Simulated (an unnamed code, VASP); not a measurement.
# Si2Ni: VASP beside the unnamed code, part 2 of 2

One calculation is typed for both programs; each brings its own data sets. How far apart do they land? The cell is taken from a series of runs on this material, whose earlier steps may have relaxed, scaled, displaced or heated it; both programs get it as it stands.

VASP 6.6.1 and the unnamed code.

So far: The starting structure; VASP: zone-centre phonons, PBEsol.

### 3. The unnamed code: zone-centre phonons, PBEsol

Level of this step: the unnamed code beside VASP: Kohn-Sham DFT, plane waves, PBEsol (unnamed code).

The unnamed code runs on its PAW soft_1 files.

The same cell, functional, mesh and smearing now go to the unnamed code, which takes its cutoff from its data sets.

Input file input.yaml:

```yaml
crystal:
  lattice:
    - [0.0391268782, 2.7365106351, 2.6363347707]
    - [2.7365106351, 0.0391268782, 2.6363347707]
    - [2.7756375133, 2.7756375133, 0.0]
  atoms:
    - { symbol: Si, position: [0.2467816141, 0.2467816141, 0.2532183859] }
    - { symbol: Si, position: [0.7532183859, 0.7532183859, 0.7467816141] }
    - { symbol: Ni, position: [0.0, 0.0, 0.0] }
kpoints:
  mp_grid: { grid: [16, 16, 16] }
hamiltonian:
  xc: pbesol
  pseudopotentials: { kind: paw, paw: { folder: soft_1 }, xc_functional: pbe }
scf:
  occupations: { method: methfessel_paxton, width: 0.2 }
output:
  eigenvalues: true
phonons:
  method: dfpt
```

Command:

```console
dft run input.yaml --threads 4 --pin off --max-ram 10240MiB --backend cpu --events-out ev --progress --plain --runs-dir out
```

Numbers of over 12 decimals in the logs are rounded to 6 here.

Log:

```text
zone centre: on kpoints.mp_grid the ground state, and the responses unless they are solved on pairs of k-points, stand on 1098 of the mesh's 4096 k-points, reduced under 2 symmetry operations, with k and −k counted as one. Each operation leaves every solved displacement unchanged or reverses it
Engine: dft, aarch64-unknown-linux-gnu
Pseudopotentials: kind: paw
Pseudopotential: Si, paw, valence charge 4, recommended cutoff 420 eV (normal), soft_1/Si.paw
Pseudopotential: Ni, paw, valence charge 18, recommended cutoff 420 eV (normal), soft_1/Ni.paw
Functional definition: PBEsol
  exchange = pbesol_x
  correlation = pbesol_c
Crystal: 3 atoms, lattice volume = 39.476 Å³
Basis set: ecut = 420 eV, 765 PW (Γ), exchange–correlation on 54×54×54 points (8 copies of the dense FFT grid, shifted against one another)
Bands: 17, of which v1, the nominal top of the filled ones, is band 13 counted from 1 (12 counted from 0)
Symmetry: 8 space group operations
k-points: 1098 of 4096 (irreducible under 2 space group operations, time reversal used)
Non-local potential: Si, projectors of the file, l = 0: 2, l = 1: 2, l = 2: 1
Non-local potential: Ni, projectors of the file, l = 0: 3, l = 1: 2, l = 2: 3, l = 3: 1
PAW form: soft (Blöchl's): semilocal exchange-correlation on the pseudo side does not see the compensation charge
PAW frozen core: Si, regenerated for the run's functional, and the local potential with it (the file was generated under x = pbe(κ = 0.804, μ = 0.219515), c = pbe(β = 0.066725))
PAW frozen core: Ni, regenerated for the run's functional, and the local potential with it (the file was generated under x = pbe(κ = 0.804, μ = 0.219515), c = pbe(β = 0.066725))
PAW one-centre angular grid: Si, 110 points (default); XC on 64 Gauss nodes
PAW one-centre angular grid: Ni, 590 points (default); XC on 64 Gauss nodes
Initial density: superposition of atomic densities (chi_scale 0.1, normalization cell, long waves kept (reshape's long-wave potential 0.00 eV rms))
Initial wavefunctions: pseudopotential atomic-orbital guess
Functional: x = pbesol(κ = 0.804, μ = 0.123457), c = pbesol(β = 0.046)
SCF iter   1: F=—  HF=-7050.176571 eV  |F-HF|=—  |Δ(HF+E_count)|=         —  Δρ=8.56e-2  dr2=3.83e0  ethr=3.10e-3  ⟨swp⟩=5.3  Hψ=95246  notcnv=0
preconditioner: auto → Kerker (q_TF=auto, 2.545 Å⁻¹)  [metal: Δε(μ)=0.006 eV  Ē_g=8.832 eV  σ=0.200 eV  W_gap=0.02  n_scr=14 (ndim 8)  ℏωp=25.1 eV  f_vac=0.000  D(μ)=0.81/eV (n_scr^D=0)]
SCF iter   2: F=—  HF=-7049.658284 eV  |F-HF|=—  |Δ(HF+E_count)|=   5.18e-1  S|Δr|=    0.00e0  Δρ=3.89e-2  dr2=1.07e0  ethr=3.10e-3  ⟨swp⟩=2.4  Hψ=33981  notcnv=0  defer=22
SCF iter   3: F=—  HF=-7049.348188 eV  |F-HF|=—  |Δ(HF+E_count)|=   3.10e-1  S|Δr|=    0.00e0  Δρ=2.34e-2  dr2=2.33e-1  ethr=3.10e-3  ⟨swp⟩=2.9  Hψ=36053  notcnv=0  defer=22
SCF iter   4: F=—  HF=-7049.312542 eV  |F-HF|=—  |Δ(HF+E_count)|=   3.56e-2  S|Δr|=    0.00e0  Δρ=9.81e-3  dr2=2.82e-2  ethr=8.97e-4  ⟨swp⟩=2.0  Hψ=31050  notcnv=0  defer=15
SCF iter   5: F=—  HF=-7049.312093 eV  |F-HF|=—  |Δ(HF+E_count)|=   4.49e-4  S|Δr|=    0.00e0  Δρ=4.80e-3  dr2=8.23e-3  ethr=1.08e-4  ⟨swp⟩=2.3  Hψ=26372  notcnv=0  defer=11
SCF iter   6: F=—  HF=-7049.311638 eV  |F-HF|=—  |Δ(HF+E_count)|=   4.55e-4  S|Δr|=    0.00e0  Δρ=2.34e-3  dr2=2.08e-3  ethr=3.17e-5  ⟨swp⟩=1.0  Hψ=18654  notcnv=0  defer=11
SCF iter   7: F=—  HF=-7049.311440 eV  |F-HF|=—  |Δ(HF+E_count)|=   1.98e-4  S|Δr|=    0.00e0  Δρ=3.65e-4  dr2=5.57e-5  ethr=8.02e-6  ⟨swp⟩=1.0  Hψ=18712  notcnv=0  defer=11
SCF iter   8: F=—  HF=-7049.311441 eV  |F-HF|=—  |Δ(HF+E_count)|=   8.07e-7  S|Δr|=    0.00e0  Δρ=3.00e-5  dr2=4.19e-7  ethr=2.14e-7  ⟨swp⟩=2.4  Hψ=27841  notcnv=0  defer=11
SCF iter   9: F=—  HF=-7049.311457 eV  |F-HF|=—  |Δ(HF+E_count)|=   1.65e-5  S|Δr|=    0.00e0  Δρ=6.42e-6  dr2=1.20e-8  ethr=1.61e-9  ⟨swp⟩=2.0  Hψ=28834  notcnv=0  defer=11
SCF iter  10: F=—  HF=-7049.311457 eV  |F-HF|=—  |Δ(HF+E_count)|=  4.01e-10  S|Δr|=    0.00e0  Δρ=9.47e-7  dr2=2.06e-10  ethr=4.61e-11  ⟨swp⟩=2.6  Hψ=30738  notcnv=0  defer=11
SCF iter  11: F=—  HF=-7049.311457 eV  |F-HF|=—  |Δ(HF+E_count)|=  1.56e-10  S|Δr|=    0.00e0  Δρ=3.22e-7  dr2=3.90e-11  ethr=1.00e-12  ⟨swp⟩=2.0  Hψ=28805  notcnv=0  defer=11
SCF iter  12: F=-7049.311457 eV  HF=-7049.311457 eV  |F-HF|=9.09e-13  |Δ(HF+E_count)|=    0.00e0  S|Δr|=    0.00e0  Δρ=6.23e-8  dr2=1.22e-12  ethr=1.00e-12  ⟨swp⟩=5.6  Hψ=81332  notcnv=0
SCF 1 converged in 12 iterations: F = -7049.311457 eV  dr2 = 1.22e-12
  greatest PAW one-centre occupation: 1.000 electrons in one spin orbital (limit 2), on the Ni atom at site 2 (counted from 0), in its partial waves of l = 1
DFPT response loops at Γ: preconditioner auto → Kerker (q_TF=auto, 2.545 Å⁻¹) (partly filled bands, converged f_vac=0.000); β = 1.00, the filter's whole step (`scf.mixing.beta` (0.50) is not read by the response loops under this deck's `scf.mixing.preconditioner`; to damp them name `kerker` or `kerker_dos`, under which they read `scf.mixing.beta`, and type it under 1.00, their step now; both keys bind the ground state too); Broyden in place of MSR1
SCF converged after 12 iterations
Stability not checked: this state was not tested for a lower state beside it, because cold or Methfessel-Paxton smearing, or corrected tetrahedra, fill the levels in a way that the test cannot read (fill_not_monotonic; see scf.lower_state_search)
Free energy (F): -7049.311457 eV
Harris-Foulkes:  -7049.311457 eV  (|F-HF|=9.09e-13)
Internal energy: -7049.310975 eV  (E = F + TS)
E sigma→0 (E₀):  -7049.311336 eV
Entropy (-TS):   -0.000482 eV (-0.161 meV/atom)
Fermi energy:    13.097914 eV
--- Per-component energies (eV) ---
  E_band       = -347.216208
  E_kinetic    = 429.447766
  E_local      = -4205.251523  (includes V_loc(G=0)·N_el)
  E_nonlocal   = -75.376541
  E_hartree    = 2172.741604
  E_xc         = -228.291981
  E_vxc        = -246.762018  (∫ρ·V_xc dr)
  E_paw        = -2614.242686  (= ΣΔE_a)
  E_vpaw       = -594.758129  (= ΣTr[D̂ρ^β])
  E_aug_tail   = 0.000953  (compensation charges beyond the density's cutoff)
  E_ewald      = -2528.598978
  E_core_change = 0.260411  (= ΣΔE_core)
  E_smearing   = -0.000482  (= −TS)
  E_closure    = -0.000000  (closes the sum)
  Σ components = -7049.311457   (vs F -7049.311457, Δ=0.00e0)
--- Band table (eV; the first three rows and the last of 1098) ---
  k-point 0: bands = [... 9 lower, 9.6488, 12.8086, 14.5088, 14.8647, 14.9600, 15.1489, 15.4545, 15.6419]
  k-point 1: bands = [... 9 lower, 9.6372, 12.7018, 13.8880, 14.4696, 14.6957, 15.6400, 15.8855, 16.1871]
  k-point 2: bands = [... 9 lower, 9.6072, 12.1028, 13.6101, 14.0696, 14.1396, 16.0918, 16.1105, 17.0227]
  k-point 1097: bands = [... 9 lower, 9.4728, 9.5516, 9.7249, 10.0005, 12.5326, 14.3522, 20.9355, 21.2683]
--- Phonons (Γ-DFPT): 4 representative perturbations + reference, on 1098 of 4096 k-points (Σ response iterations 17) ---
  k mesh reduced under 2 symmetry operations, with k and −k counted as one. Each operation leaves every solved displacement unchanged or reverses it
  ASR residual: 2.523e-5 → 0.000e0 eV/Å²; symmetrization residual: 1.071e-6 eV/Å²
  ASR residual per site (eV/Å²): 6.66e-6 6.66e-6 2.52e-5
  Γ frequencies (cm⁻¹): 0.00 0.00 0.00 291.31 295.17 301.79 320.17 324.69 355.28
  non-analytic LO–TO correction: not included (Born effective charges unavailable; polar crystals: no LO–TO splitting at Γ)
```

It took 91 s on 4 threads of Arm Neoverse V2, shared host; peak memory 2.4 GiB.

The column dr2 measures how far the density is from self-consistency, as an energy; F and HF (Harris–Foulkes) agree once it is small.

### 4. Comparison

Known differences besides the potentials themselves: the data sets hold 26 valence electrons in the unnamed code (on its PAW soft_1 files) and 18 in VASP; the cutoff is 420 eV in the unnamed code and 600 eV in VASP; the unnamed code makes its cores anew for this functional, VASP keeps those of its PBE data sets. Total energies have different zeros and are not compared.

The two programs side by side:

```
             quantity  unnamed  VASP  difference
optical mode 1 (cm⁻¹)   291.3  292.3     -0.32 %
optical mode 2 (cm⁻¹)   295.2  294.8     +0.13 %
optical mode 3 (cm⁻¹)   301.8  302.4     -0.20 %
optical mode 4 (cm⁻¹)   320.2  320.9     -0.22 %
optical mode 5 (cm⁻¹)   324.7  324.3     +0.13 %
optical mode 6 (cm⁻¹)   355.3  355.2     +0.04 %
```

Modes are paired by rising frequency, not by their patterns, so a pair may set unlike modes beside each other; they are those without the splitting of longitudinal modes.

### 5. Outcome

```yaml
r_m_s_difference_of_the_optical_zone_centre_modes_each_program_s_sorted_by_frequency_zone_centre_phonons_pbesol: 0.59 cm⁻¹
```

What this shows: The r.m.s. difference of the optical zone-centre modes, each program's sorted by frequency is 0.59 cm⁻¹ (zone-centre phonons, PBEsol). The data sets hold unlike numbers of valence electrons (26 in the unnamed code and 18 in VASP), so part of the differences may come from the potentials. How closely two codes agree says nothing of how well the functional describes the real material.

[Lines on the potential files, build, host, timing and source positions are cut from VASP's logs without a mark.]

[Logs are printed without paths, hosts, clocks, repeated set-up lines and the standing remarks that a program may print on its own settings, such as how far it seeks lower states.]

[Hosts, paths, dates, database ids (printed as entryN), source tags and the programs' standing remarks are cut or masked in the printed files.]

[VASP runs that did not converge can be left out without a line of their own.]
